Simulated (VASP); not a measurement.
# SmAu (Pm-3m) in VASP: further runs

SmAu is run at these levels: LDA; tasks: single point, relaxation of cell and atoms.

All numbers are computed with VASP 6.6.1; they aren't measurements. Logs are shortened: lines on timing, memory, paths and dates and some standing lists are left out, and cuts for length are marked.

## (1) The cell of the first run

The structure is cubic, space group Pm-3m (No. 221). Conventional cell: a = 3.592 Å, b = 3.592 Å, c = 3.592 Å, α = 90.00°, β = 90.00°, γ = 90.00°. Within 4.1 Å of Sm (site symmetry m-3m) lie 8 Au at 3.11 Å and 6 Sm at 3.59 Å. Within 4.1 Å of Au (site symmetry m-3m) lie 8 Sm at 3.11 Å and 6 Au at 3.59 Å.

## (2) Single point, LDA, collinear spin, ferromagnetic start

Input file INCAR:

```
SYSTEM = SmAu
PREC = Accurate
ENCUT = 520
EDIFF = 1E-6
ISMEAR = -1
SIGMA = 0.05
LREAL = .FALSE.
LASPH = .TRUE.
NELM = 150
ALGO = Normal
ISIF = 2
LWAVE = .FALSE.
LCHARG = .FALSE.
ISPIN = 2
MAGMOM = 5 0
LORBIT = 11
LMAXMIX = 6
GGA = CA
NBANDS = 24
```

Input file KPOINTS:

```
Automatic mesh
0
G
  9 9 9
  0 0 0
```

Input file POSCAR:

```
SmAu
1.0
    3.5920050090      0.0000000000      0.0000000000
    0.0000000000      3.5920050090      0.0000000000
    0.0000000000      0.0000000000      3.5920050090
Sm Au
1 1
Direct
    0.5000000000      0.5000000000      0.5000000000
    0.0000000000      0.0000000000      0.0000000000
```

Potentials or basis: VASP PAW PBE potentials, release 64 (Sm, Au).

Command:

```sh
> cat potpaw_PBE.64/Sm/POTCAR potpaw_PBE.64/Au/POTCAR > POTCAR
> mpirun -np 1 vasp_std > vasp.out
```

OUTCAR:

```text
SYSTEM = SmAu
   PREC = Accurate
   ENCUT = 520
   EDIFF = 1E-6
   ISMEAR = -1
   LREAL = .FALSE.
   LASPH = .TRUE.
   NELM = 150
   ISIF = 2
   ISPIN = 2
   LORBIT = 11
   GGA = CA

 ion  position               nearest neighbor table
   1  0.500  0.500  0.500-   2 3.11   2 3.11   2 3.11   2 3.11   2 3.11   2 3.11   2 3.11   2 3.11

   2  0.000  0.000  0.000-   1 3.11   1 3.11   1 3.11   1 3.11   1 3.11   1 3.11   1 3.11   1 3.11

  LATTYP: Found a simple cubic cell.
 ALAT       =     3.5920050090

  Lattice vectors:

 A1 = (   3.5920050090,   0.0000000000,   0.0000000000)
 A2 = (   0.0000000000,   3.5920050090,   0.0000000000)
 A3 = (   0.0000000000,   0.0000000000,   3.5920050090)

Analysis of symmetry for initial positions (statically):
=====================================================================
 Subroutine PRICEL returns:
 Original cell was already a primitive cell.

 Routine SETGRP: Setting up the symmetry group for a
 simple cubic supercell.

 Subroutine GETGRP returns: Found 48 space group operations
 (whereof 48 operations were pure point group operations)
 out of a pool of 48 trial point group operations.

The static configuration has the point symmetry O_h .

Analysis of symmetry for dynamics (positions and initial velocities):
=====================================================================
 Subroutine PRICEL returns:
 Original cell was already a primitive cell.

 Routine SETGRP: Setting up the symmetry group for a
 simple cubic supercell.

 Subroutine GETGRP returns: Found 48 space group operations
 (whereof 48 operations were pure point group operations)
 out of a pool of 48 trial point group operations.

The dynamic configuration has the point symmetry O_h .

Analysis of structural, dynamic, and magnetic symmetry:
=====================================================================
 Subroutine PRICEL returns:
 Original cell was already a primitive cell.

 Routine SETGRP: Setting up the symmetry group for a
 simple cubic supercell.

 Subroutine GETGRP returns: Found 48 space group operations
 (whereof 48 operations were pure point group operations)
 out of a pool of 48 trial point group operations.

The overall configuration has the point symmetry O_h .

 Subroutine INISYM returns: Found 48 space group operations
 (whereof 48 operations are pure point group operations),
 and found     1 'primitive' translations

----------------------------------------------------------------------------------------

                                     Primitive cell

  volume of cell :      46.3458

  direct lattice vectors                    reciprocal lattice vectors
     3.592005009  0.000000000  0.000000000     0.278396048  0.000000000  0.000000000
     0.000000000  3.592005009  0.000000000     0.000000000  0.278396048  0.000000000
     0.000000000  0.000000000  3.592005009     0.000000000  0.000000000  0.278396048

  length of vectors
     3.592005009  3.592005009  3.592005009     0.278396048  0.278396048  0.278396048

  position of ions in fractional coordinates (direct lattice)
     0.500000000  0.500000000  0.500000000
     0.000000000  0.000000000  0.000000000

  ion indices of the primitive-cell ions
   primitive index   ion index
                 1           1
                 2           2

----------------------------------------------------------------------------------------

 KPOINTS: Automatic mesh

Automatic generation of k-mesh.
 Grid dimensions read from file:
 generate k-points for:    9    9    9

 Generating k-lattice:

  Cartesian coordinates                     Fractional coordinates (reciprocal lattice)
     0.030932894  0.000000000  0.000000000     0.111111111  0.000000000  0.000000000
     0.000000000  0.030932894  0.000000000     0.000000000  0.111111111  0.000000000
     0.000000000  0.000000000  0.030932894     0.000000000  0.000000000  0.111111111

  Length of vectors
     0.030932894  0.030932894  0.030932894

  Shift w.r.t. Gamma in fractional coordinates (k-lattice)
     0.000000000  0.000000000  0.000000000

 Subroutine IBZKPT returns following result:
 ===========================================

 Found     35 irreducible k-points:

 Following reciprocal coordinates:
            Coordinates               Weight
  0.000000  0.000000  0.000000      1.000000
  0.111111  0.000000  0.000000      6.000000
  0.222222  0.000000  0.000000      6.000000
  0.333333  0.000000  0.000000      6.000000
  0.444444  0.000000  0.000000      6.000000
  0.111111  0.111111  0.000000     12.000000
[... 16 lines left out ...]
  0.333333  0.333333  0.111111     24.000000
  0.444444  0.333333  0.111111     48.000000
 [... further k-points ...]
   k-points           NKPTS =     35   k-points in BZ     NKDIM =     35   number of bands    NBANDS=     24
   number of dos      NEDOS =    301   number of ions     NIONS =      2
   total plane-waves  NPLWV =  21952
   dimension x,y,z NGX =    28 NGY =   28 NGZ =   28
   dimension x,y,z NGXF=    56 NGYF=   56 NGZF=   56
   ions per type =               1   1
   NGX,Y,Z   is equivalent  to a cutoff of  12.96, 12.96, 12.96 a.u.
   NGXF,Y,Z  is equivalent  to a cutoff of  25.92, 25.92, 25.92 a.u.
 SYSTEM =  SmAu
   PREC   = accura    normal or accurate (medium, high low for compatibility)
   ISTART =      0    job   : 0-new  1-cont  2-samecut
   ICHARG =      2    charge: 1-file 2-atom 10-const
   ISPIN  =      2    spin polarized calculation?
   LNONCOLLINEAR =      F non collinear calculations
   LSORBIT =      F    spin-orbit coupling
   LASPH  =      T    aspherical Exc in radial PAW
   ENCUT  =  520.0 eV  38.22 Ry    6.18 a.u.   6.68  6.68  6.68*2*pi/ulx,y,z
   NELM   =    150;   NELMIN=  2; NELMDL= -5     # of ELM steps
   EDIFF  = 0.1E-05   stopping-criterion for ELM
   LREAL  =      F    real-space projection
   EDIFFG = 0.1E-04   stopping-criterion for IOM
   NSW    =      0    number of steps for IOM
   IBRION =     -1    ionic relax: 0-MD 1-quasi-New 2-CG
   NFREE  =      0    steps in history (QN), initial steepest desc. (CG)
   ISIF   =      2    stress and relaxation
   ISYM   =      2    0-nonsym 1-usesym 2-fastsym
   POTIM  = 0.5000    time-step for ionic-motion
   TEBEG  =    0.0;   TEEND  =   0.0 temperature during run
   PSTRESS=    0.0 pullay stress
   NELECT =      27.0000    total number of electrons
   NUPDOWN=      -1.0000    fix difference up-down
   EMIN   =  10.00;   EMAX   =-10.00  energy-range for DOS
   EFERMI =   0.00;   METHOD = LEGACY
   ISMEAR =    -1;   SIGMA  =   0.05  broadening in eV -4-tet -1-fermi 0-gaus
   EFERMI_NEDOS =   21; number of points for ismear=-14 and -15
   IALGO  =     38    algorithm
   IMIX   =      4    mixing-type and parameters
     AMIX     =   0.40;   BMIX     =  1.00
     AMIX_MAG =   1.60;   BMIX_MAG =  1.00
  volume/ion in A,a.u.               =      23.17       156.38
  Fermi-wavevector in a.u.,A,eV,Ry     =   1.367285  2.583795 25.435672  1.869469
  Thomas-Fermi vector in A             =   2.493351
   LORBIT       =     11    0 simple, 1 ext, 2 COOP (PROOUT), +10 PAW based schemes
   GGA     = CA    functional components
   LHFCALC =     F    Hartree Fock is set to
   AEXX    =    0.0000 exact exchange contribution
   IVDW    =     0    specifies the selected vdW correction
   LEPSILON=     F    determine dielectric tensor
   LRPA    =     F    only Hartree local field effects (RPA)
 spin polarized calculation
  energy-cutoff  :      520.00
  volume of cell :       46.35
 maximum number of plane-waves:      1267
 NGX is ok and might be reduce to    28
   NGX = 13   NGY = 13   NGZ = 13

 number of electron      27.0000002 magnetization       5.9799178

 Free energy of the ion-electron system (eV)
  ---------------------------------------------------
  ext. energy  EPLUGINS =         0.00000000
  ---------------------------------------------------
  free energy    TOTEN  =       -15.55184448 eV

  energy without entropy =      -15.44944047  energy(sigma->0) =      -15.50064248

 E-fermi :   5.8167     XC(G=0): -11.5981

 val. band max:        5.8161094443   @ k =   0.4444   0.1111   0.0000
 cond. band min:       5.8421626733   @ k =   0.4444   0.4444   0.3333
 fundamental gap:      0.0260532290
 Fermi energy:         5.8167298237

 spin component 1

 k-point     1 :       0.0000    0.0000    0.0000
  band No.  band energies     occupation
      1     -33.8562      1.00000
      2     -13.3762      1.00000
      3     -13.3762      1.00000
      4     -13.3762      1.00000
      5      -1.4324      1.00000
      6       0.1011      1.00000
[... 16 lines left out ...]
     23      12.3376      0.00000
     24      12.3376      0.00000
[... 598 lines left out ...]
      2     -13.9325      1.00000
      3     -13.7772      1.00000
      4     -13.3537      1.00000
      5       0.2166      1.00000
      6       0.4686      1.00000
[... 16 lines left out ...]
     23      12.7928      0.00000
     24      13.2863      0.00000

 [... further k-points ...]

 spin component 2

 k-point     1 :       0.0000    0.0000    0.0000
  band No.  band energies     occupation
      1     -31.5191      1.00000
      2     -11.5788      1.00000
      3     -11.5788      1.00000
      4     -11.5788      1.00000
      5      -1.1123      1.00000
      6       0.2091      1.00000
[... 16 lines left out ...]
     23      13.0626      0.00000
     24      13.0626      0.00000
[... 598 lines left out ...]
      2     -12.2366      1.00000
      3     -12.0516      1.00000
      4     -11.5515      1.00000
      5       0.3709      1.00000
      6       0.5941      1.00000
[... 16 lines left out ...]
     23      13.8250      0.00000
     24      13.9675      0.00000

 [... further k-points ...]

------------------------ aborting loop because EDIFF is reached ----------------------------------------

  FORCE on cell =-STRESS in cart. coord.  units (eV):
  Direction    XX          YY          ZZ          XY          YZ          ZX
  --------------------------------------------------------------------------------------
  -------------------------------------------------------------------------------------
  Total        0.0689754      0.0689754      0.0689754     -0.0000000     -0.0000000     -0.0000000
  in kB        2.3844820      2.3844820      2.3844820     -0.0000000     -0.0000000     -0.0000000
  external PRESSURE =       2.3844820 kB  Pullay stress =       0.0000000 kB

 VOLUME and BASIS-vectors are now :
 -----------------------------------------------------------------------------
  energy-cutoff  :      520.00
  volume of cell :       46.35
      direct lattice vectors                 reciprocal lattice vectors
     3.592005009  0.000000000  0.000000000     0.278396048  0.000000000  0.000000000
     0.000000000  3.592005009  0.000000000     0.000000000  0.278396048  0.000000000
     0.000000000  0.000000000  3.592005009     0.000000000  0.000000000  0.278396048

 POSITION                                       TOTAL-FORCE (eV/Angst)
 -----------------------------------------------------------------------------------
      1.79600      1.79600      1.79600         0.000000      0.000000      0.000000
      0.00000      0.00000      0.00000         0.000000      0.000000      0.000000
 -----------------------------------------------------------------------------------
    total drift:                                0.000000      0.000000      0.000000

  FREE ENERGIE OF THE ION-ELECTRON SYSTEM (eV)
  ---------------------------------------------------
  free  energy   TOTEN  =       -15.5518444839 eV

  energy  without entropy=      -15.4494404674  energy(sigma->0) =      -15.50064248

 total charge

# of ion       s       p       d       f       tot
--------------------------------------------------
    1        2.048   5.606   0.436   5.526  13.615
    2        0.795   0.285   8.653   0.000   9.734
--------------------------------------------------
tot          2.843   5.891   9.090   5.526  23.350

 magnetization (x)

# of ion       s       p       d       f       tot
--------------------------------------------------
    1       -0.001  -0.055   0.094   5.480   5.518
    2       -0.009   0.050   0.004   0.000   0.046
--------------------------------------------------
tot         -0.010  -0.005   0.098   5.480   5.563
```

Wall time 81 s (1 thread of Intel Xeon Platinum 8375C at 2.90GHz (Ice Lake), shared host); peak memory 0.21 GiB.

Results:

- Free energy: -15.5518 eV
- Pressure: 0.2 GPa
- Net moment: 5.98 μB per cell
- Site moments: Sm +5.52; Au +0.05 μB
- Valence electrons inside the program's atomic spheres: Sm 13.62; Au 9.73

Caveat: the magnetic or orbital state may not be the lowest; the PAW data sets were made with another functional, which shifts forces and pressure a little; spin-orbit coupling is left out, which moves the levels of the heavy elements; semilocal functionals describe open f shells poorly, which spoils levels, moments and volumes. The state reached can hang on the start; a lower one may exist.

(Continued in part 2 of 2.)
